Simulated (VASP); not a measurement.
# GW on SnSe, part 3 of 4

Wanted: how far GW moves the Kohn-Sham levels of SnSe. The cell has space group Pnma. The start is a cell from a database of measured crystal structures.

VASP 6.6.1, plane waves and PAW; the level of theory is named at each step.

So far, quasiparticle gap on the mesh (eV): step 4 (G0W0, ENCUTGW 80, bands in the sums 352) 1.33.

The database entry behind the starting cell differs from later determinations by our own check (an axis about 0.9 % long against later determinations), so it need not match the best structure at ambient conditions.

### Step 6. G0W0, ENCUTGW 110, bands in the sums 560

This step: G0W0 on PBE; plane waves and PAW (Sn_d_GW, Se_GW) (VASP 6.6.1).

ENCUTGW rises to 110 eV and the bands with it, to about the number of plane waves under that cutoff.

File INCAR:

```
SYSTEM = SnSe
PREC = Accurate
ENCUT = 300
ISMEAR = 0
SIGMA = 0.01
LREAL = .FALSE.
GGA = PE
NBANDS = 560
ALGO = EVGW0
NELMGW = 1
ENCUTGW = 110
NOMEGA = 48
PRECFOCK = Fast
NBANDSGW = 48
LWAVE = .FALSE.
LCHARG = .FALSE.
```

File POSCAR:

```
SnSe
1.0
   11.4200000000      0.0000000000      0.0000000000
    0.0000000000      4.1900000000      0.0000000000
    0.0000000000      0.0000000000      4.4600000000
Sn Se
4 4
Direct
    0.1230000000      0.2500000000      0.0910000000
    0.3770000000      0.7500000000      0.5910000000
    0.6230000000      0.2500000000      0.4090000000
    0.8770000000      0.7500000000      0.9090000000
    0.3570000000      0.2500000000      0.0160000000
    0.1430000000      0.7500000000      0.5160000000
    0.8570000000      0.2500000000      0.4840000000
    0.6430000000      0.7500000000      0.9840000000
```

File KPOINTS:

```
Automatic mesh
0
Gamma
2 4 4
0 0 0
```

Potentials, in the order of the species: Sn_d_GW and Se_GW (PBE family, release 64).

Command:

```
mpirun -np 8 vasp_std
```

What it wrote:

```text
[banner, memory and clock lines left out]
running    8 mpi-ranks, on    1 nodes
[...]
[... a notice as in an earlier step ...]

|                                                                             |
|           W    W    AA    RRRRR   N    N  II  N    N   GGGG   !!!           |
|           W    W   A  A   R    R  NN   N  II  NN   N  G    G  !!!           |
|           W    W  A    A  R    R  N N  N  II  N N  N  G       !!!           |
|           W WW W  AAAAAA  RRRRR   N  N N  II  N  N N  G  GGG   !            |
|           WW  WW  A    A  R   R   N   NN  II  N   NN  G    G                |
|           W    W  A    A  R    R  N    N  II  N    N   GGGG   !!!           |
|                                                                             |
|     The default for ENCUTGWSOFT is different in this version of VASP.       |
|     please manually set ENCUTGWSOFT =110 in the INCAR file.                 |
|                                                                             |

[...]
total number of BLAS operations      86228.93 Gflops
NQ=  14    0.5000    0.0000    0.5000,
|.........|.........|.........|.........|.........|.........|.........|.........
 performed      36906000 updates of chi_q(r,r)
 total number of BLAS operations      92330.63 Gflops
NQ=  15    0.0000    0.2500    0.5000,
|.........|.........|.........|.........|.........|.........|.........|.........
 performed      39742000 updates of chi_q(r,r)
 total number of BLAS operations      99446.79 Gflops
NQ=  16    0.5000    0.2500    0.5000,
|.........|.........|.........|.........|.........|.........|.........|.........
 performed      42578000 updates of chi_q(r,r)
 total number of BLAS operations     106562.95 Gflops
NQ=  17    0.0000    0.5000    0.5000,
|.........|.........|.........|.........|.........|.........|.........|.........
 performed      44876000 updates of chi_q(r,r)
 total number of BLAS operations     111925.78 Gflops
NQ=  18    0.5000    0.5000    0.5000,
|.........|.........|.........|.........|.........|.........|.........|.........
 performed      47174000 updates of chi_q(r,r)
 total number of BLAS operations     117859.17 Gflops
 resolving degeneracies of screened two electron integrals

 calculate QP shifts <psi_nk| G(iteration)W_0 |psi_nk>: iteration 1
 entering main loop
[key lines of the parts left out:]
E-fermi :   4.5105
```

The job ended after 16 min (8 MPI ranks of Intel Xeon 6975P-C (Granite Rapids), shared host; peak memory 5 GiB).

Parts of OUTCAR (step 6):

```text
 QP shifts <psi_nk| G(iteration)W_0 |psi_nk>: iteration 1
 for sc-GW calculations column KS-energies equals QP-energies in previous step
 and V_xc(KS)=  KS-energies - (<T + V_ion + V_H > + <T+V_H+V_ion>^1  + <V_x>^1)
 k-point   1 :       0.0000    0.0000    0.0000
  band No.  KS-energies  QP-energies   sigma(KS)   V_xc(KS)     V^pw_x(r,r')   Z            occupation Imag(sigma)
    ...
     37       2.7128       2.3136     -12.4082     -11.8582     -14.2367       0.7257       2.0000       0.1315
     38       3.0614       2.6480     -11.9901     -11.4306     -13.2009       0.7389       2.0000       0.1224
     39       3.4846       3.0828     -12.1006     -11.5556     -13.4366       0.7373       2.0000       0.1152
     40       3.7006       3.3193     -12.2435     -11.7288     -13.4594       0.7408       2.0000       0.1109
     41       5.0550       5.0388      -9.8322      -9.8111      -6.4590       0.7679       0.0000      -0.0539
     42       7.2220       7.3107     -10.1126     -10.2308      -5.9874       0.7502       0.0000      -0.1019
     43       7.3093       7.2739      -9.2493      -9.2028      -5.1315       0.7613       0.0000      -0.1029
     44       7.3331       7.2563      -9.0422      -8.9414      -4.9780       0.7624       0.0000      -0.1042
    ...

[... 1 part as in an earlier step ...]

[... 2 further parts left out ...]
[key lines of the parts left out:]
E-fermi :   4.5105
```

The gap is now 1.379 eV, +50 meV against the GW run before. The mesh misses a band edge: at the starting level the path gave a gap 0.48 eV smaller. Spin-orbit coupling is left out.

### Step 7. Empty bands

This step: PBE; plane waves and PAW (Sn_d_GW, Se_GW) (VASP 6.6.1).

The empty bands are made again, for the run that follows.

File INCAR:

```
SYSTEM = SnSe
PREC = Accurate
ENCUT = 300
ISMEAR = 0
SIGMA = 0.01
LREAL = .FALSE.
GGA = PE
NBANDS = 808
ALGO = Exact
NELM = 1
LWAVE = .TRUE.
LCHARG = .FALSE.
LOPTICS = .TRUE.
NEDOS = 1000
CSHIFT = 0.1
```

POSCAR is that of step 6.

KPOINTS is that of step 6.

Command:

```
mpirun -np 8 vasp_std
```

What it wrote:

```text
[banner, memory and clock lines left out]
running    8 mpi-ranks, on    1 nodes
[...]
[... a notice as in an earlier step ...]

 LDA part: xc-table for (Slater+PW92), standard interpolation
 found WAVECAR, reading the header
  number of bands has changed, file:    50 present:   808
  trying to continue reading WAVECAR, but it might fail
 POSCAR, INCAR and KPOINTS ok, starting setup
[...]
reading WAVECAR
 random initialization beyond band           50
 the WAVECAR file was read successfully
 initial charge from wavefunction
 entering main loop
       N       E                     dE             d eps       ncg     rms          rms(c)
DIA:   1    -0.327360665927E+02   -0.32736E+02    0.00000E+00     0   0.000E+00
   1 F= -.32736067E+02 E0= -.32736067E+02  d E =-.360302E-35
 writing wavefunctions
 optical routines
 imaginary and real dielectric function
 recalculating local potential from charge density
 direction            1
 direction            2
 direction            3
```

Wall time 53 s (8 MPI ranks); peak memory 4.3 GiB.

From OUTCAR (step 7):

```text
  Total        5.3710336      1.4684401      0.7226937      0.0000000      0.0000000      0.0000000
  in kB       40.3230582     11.0243204      5.4256259      0.0000000      0.0000000      0.0000000
  external PRESSURE =      18.9243348 kB  Pullay stress =       0.0000000 kB

 POSITION                                       TOTAL-FORCE (eV/Angst)
 -----------------------------------------------------------------------------------
      1.40466      1.04750      0.40586        -0.278368     -0.000000      0.024515
      4.30534      3.14250      2.63586         0.278368      0.000000      0.024515
      7.11466      1.04750      1.82414        -0.278368      0.000000     -0.024515
     10.01534      3.14250      4.05414         0.278368      0.000000     -0.024515
      4.07694      1.04750      0.07136         0.258157     -0.000000     -0.038125
      1.63306      3.14250      2.30136        -0.258157     -0.000000     -0.038125
      9.78694      1.04750      2.15864         0.258157     -0.000000      0.038125
      7.34306      3.14250      4.38864        -0.258157      0.000000      0.038125
 -----------------------------------------------------------------------------------
    total drift:                                0.000000      0.000000     -0.000000

  FREE ENERGIE OF THE ION-ELECTRON SYSTEM (eV)
  ---------------------------------------------------
  free  energy   TOTEN  =       -32.7360665927 eV

  energy  without entropy=      -32.7360665927  energy(sigma->0) =      -32.73606659

[... 1 part as in an earlier step ...]

[... 2 further parts left out ...]
[key lines of the parts left out:]
E-fermi :   4.0519
```

WAVECAR now holds 808 bands for 80 electrons.

### Step 8. G0W0, ENCUTGW 140, bands in the sums 808

This step: G0W0 on PBE; plane waves and PAW (Sn_d_GW, Se_GW) (VASP 6.6.1).

ENCUTGW rises to 140 eV and the bands with it, to about the number of plane waves under that cutoff.

File INCAR:

```
SYSTEM = SnSe
PREC = Accurate
ENCUT = 300
ISMEAR = 0
SIGMA = 0.01
LREAL = .FALSE.
GGA = PE
NBANDS = 808
ALGO = EVGW0
NELMGW = 1
ENCUTGW = 140
NOMEGA = 48
PRECFOCK = Fast
NBANDSGW = 48
LWAVE = .FALSE.
LCHARG = .FALSE.
```

POSCAR is that of step 7.

KPOINTS is that of step 7.

Command:

```
mpirun -np 8 vasp_std
```

What it wrote:

```text
[banner, memory and clock lines left out]
running    8 mpi-ranks, on    1 nodes
[...]
[... a notice as in an earlier step ...]

|                                                                             |
|           W    W    AA    RRRRR   N    N  II  N    N   GGGG   !!!           |
|           W    W   A  A   R    R  NN   N  II  NN   N  G    G  !!!           |
|           W    W  A    A  R    R  N N  N  II  N N  N  G       !!!           |
|           W WW W  AAAAAA  RRRRR   N  N N  II  N  N N  G  GGG   !            |
|           WW  WW  A    A  R   R   N   NN  II  N   NN  G    G                |
|           W    W  A    A  R    R  N    N  II  N    N   GGGG   !!!           |
|                                                                             |
|     The default for ENCUTGWSOFT is different in this version of VASP.       |
|     please manually set ENCUTGWSOFT =140 in the INCAR file.                 |
|                                                                             |

[...]
total number of BLAS operations     260104.51 Gflops
NQ=  14    0.5000    0.0000    0.5000,
|.........|.........|.........|.........|.........|.........|.........|.........
 performed      53890000 updates of chi_q(r,r)
 total number of BLAS operations     277319.50 Gflops
NQ=  15    0.0000    0.2500    0.5000,
|.........|.........|.........|.........|.........|.........|.........|.........
 performed      58027000 updates of chi_q(r,r)
 total number of BLAS operations     298718.38 Gflops
NQ=  16    0.5000    0.2500    0.5000,
|.........|.........|.........|.........|.........|.........|.........|.........
 performed      62164000 updates of chi_q(r,r)
 total number of BLAS operations     319693.52 Gflops
NQ=  17    0.0000    0.5000    0.5000,
|.........|.........|.........|.........|.........|.........|.........|.........
 performed      65526000 updates of chi_q(r,r)
 total number of BLAS operations     336395.94 Gflops
NQ=  18    0.5000    0.5000    0.5000,
|.........|.........|.........|.........|.........|.........|.........|.........
 performed      68888000 updates of chi_q(r,r)
 total number of BLAS operations     353610.94 Gflops
 resolving degeneracies of screened two electron integrals

 calculate QP shifts <psi_nk| G(iteration)W_0 |psi_nk>: iteration 1
 entering main loop
[key lines of the parts left out:]
E-fermi :   4.5105
```

It took 28 min on 8 MPI ranks; peak memory 8 GiB; 3.8 h of CPU time.

Parts of OUTCAR (step 8):

```text
 QP shifts <psi_nk| G(iteration)W_0 |psi_nk>: iteration 1
 for sc-GW calculations column KS-energies equals QP-energies in previous step
 and V_xc(KS)=  KS-energies - (<T + V_ion + V_H > + <T+V_H+V_ion>^1  + <V_x>^1)
 k-point   1 :       0.0000    0.0000    0.0000
  band No.  KS-energies  QP-energies   sigma(KS)   V_xc(KS)     V^pw_x(r,r')   Z            occupation Imag(sigma)
    ...
     37       2.7128       2.2155     -12.5442     -11.8582     -14.2367       0.7249       2.0000       0.1047
     38       3.0614       2.5575     -12.1131     -11.4306     -13.2009       0.7382       2.0000       0.0974
     39       3.4846       2.9870     -12.2313     -11.5556     -13.4366       0.7364       2.0000       0.0925
     40       3.7006       3.2190     -12.3794     -11.7288     -13.4594       0.7402       2.0000       0.0883
     41       5.0550       4.9752      -9.9151      -9.8111      -6.4590       0.7675       0.0000      -0.0759
     42       7.2220       7.2388     -10.2084     -10.2308      -5.9874       0.7499       0.0000      -0.1136
     43       7.3093       7.2202      -9.3199      -9.2028      -5.1315       0.7611       0.0000      -0.1142
     44       7.3331       7.2073      -9.1063      -8.9414      -4.9780       0.7624       0.0000      -0.1153
    ...

[... 1 part as in an earlier step ...]

[... 2 further parts left out ...]
[key lines of the parts left out:]
E-fermi :   4.5105
```

The gap is now 1.410 eV, +31 meV against the GW run before. The mesh misses a band edge: at the starting level the path gave a gap 0.48 eV smaller. Spin-orbit coupling is left out.

### Step 9. Too few empty bands

This step: PBE; plane waves and PAW (Sn_d_GW, Se_GW) (VASP 6.6.1).

ALGO = Exact makes the empty bands from the converged ground state in one step. LOPTICS writes the k-derivatives of the orbitals (WAVEDER), which give the long-wavelength limit of the screening.

File INCAR:

```
SYSTEM = SnSe
PREC = Accurate
ENCUT = 300
ISMEAR = 0
SIGMA = 0.01
LREAL = .FALSE.
GGA = PE
NBANDS = 48
ALGO = Exact
NELM = 1
LWAVE = .TRUE.
LCHARG = .FALSE.
LOPTICS = .TRUE.
NEDOS = 1000
CSHIFT = 0.1
```

POSCAR is that of step 8.

KPOINTS is that of step 8.

Command:

```
mpirun -np 8 vasp_std
```

What it wrote:

```text
[banner, memory and clock lines left out]
running    8 mpi-ranks, on    1 nodes
 distrk:  each k-point on    8 cores,    1 groups
 distr:  one band on    1 cores,    8 groups

 POSCAR found type information on POSCAR SnSe
 POSCAR found :  2 types and       8 ions
 [... a notice as in an earlier step ...]

 LDA part: xc-table for (Slater+PW92), standard interpolation
 found WAVECAR, reading the header
  number of bands has changed, file:    50 present:    48
  trying to continue reading WAVECAR, but it might fail
 POSCAR, INCAR and KPOINTS ok, starting setup
 FFT: planning ... GRIDC
 FFT: planning ... GRID_SOFT
 FFT: planning ... GRID
 reading WAVECAR
 the WAVECAR file was read successfully
 initial charge from wavefunction
 entering main loop
       N       E                     dE             d eps       ncg     rms          rms(c)
[... 1 cycle as in an earlier step ...]
   1 F= -.32736067E+02 E0= -.32736067E+02  d E =-.280744E-20
 writing wavefunctions
 optical routines
 imaginary and real dielectric function
 recalculating local potential from charge density
 direction            1
 direction            2
 direction            3
```

The job ended after 48 s (8 MPI ranks; peak memory 3.6 GiB; 6.3 min of CPU time).

Parts of OUTCAR (step 9):

```text
   k-points           NKPTS =     18   k-points in BZ     NKDIM =     18   number of bands    NBANDS=     48

   NELECT =      80.0000    total number of electrons

 E-fermi :   4.0288

  Total        5.3710336      1.4684401      0.7226937      0.0000000      0.0000000      0.0000000
  in kB       40.3230584     11.0243203      5.4256259      0.0000000      0.0000000      0.0000000
  external PRESSURE =      18.9243349 kB  Pullay stress =       0.0000000 kB

 POSITION                                       TOTAL-FORCE (eV/Angst)
 -----------------------------------------------------------------------------------
      1.40466      1.04750      0.40586        -0.278368     -0.000000      0.024515
      4.30534      3.14250      2.63586         0.278368     -0.000000      0.024515
      7.11466      1.04750      1.82414        -0.278368     -0.000000     -0.024515
     10.01534      3.14250      4.05414         0.278368      0.000000     -0.024515
      4.07694      1.04750      0.07136         0.258157      0.000000     -0.038125
      1.63306      3.14250      2.30136        -0.258157      0.000000     -0.038125
      9.78694      1.04750      2.15864         0.258157     -0.000000      0.038125
      7.34306      3.14250      4.38864        -0.258157     -0.000000      0.038125
 -----------------------------------------------------------------------------------
    total drift:                                0.000000      0.000000     -0.000000

[... 18 parts as in an earlier step ...]

[... 1 further part left out ...]
```

WAVECAR now holds 48 bands for 80 electrons.

(Part 3 of 4 ends here.)

[Lines on the potential files, build, host, timing and source positions are cut from VASP's logs without a mark.]

[Logs are printed without paths, hosts, clocks, repeated set-up lines and the standing remarks that a program may print on its own settings, such as how far it seeks lower states.]

[Hosts, paths, dates, database ids (printed as entryN), source tags and the programs' standing remarks are cut or masked in the printed files.]

[Pressures printed for these runs are not shown converged in the cutoff: they can be off by several GPa and have the wrong sign.]

[In band tables of VASP the shares of atoms and orbitals are scaled to a sum of 1 inside the atoms' spheres.]
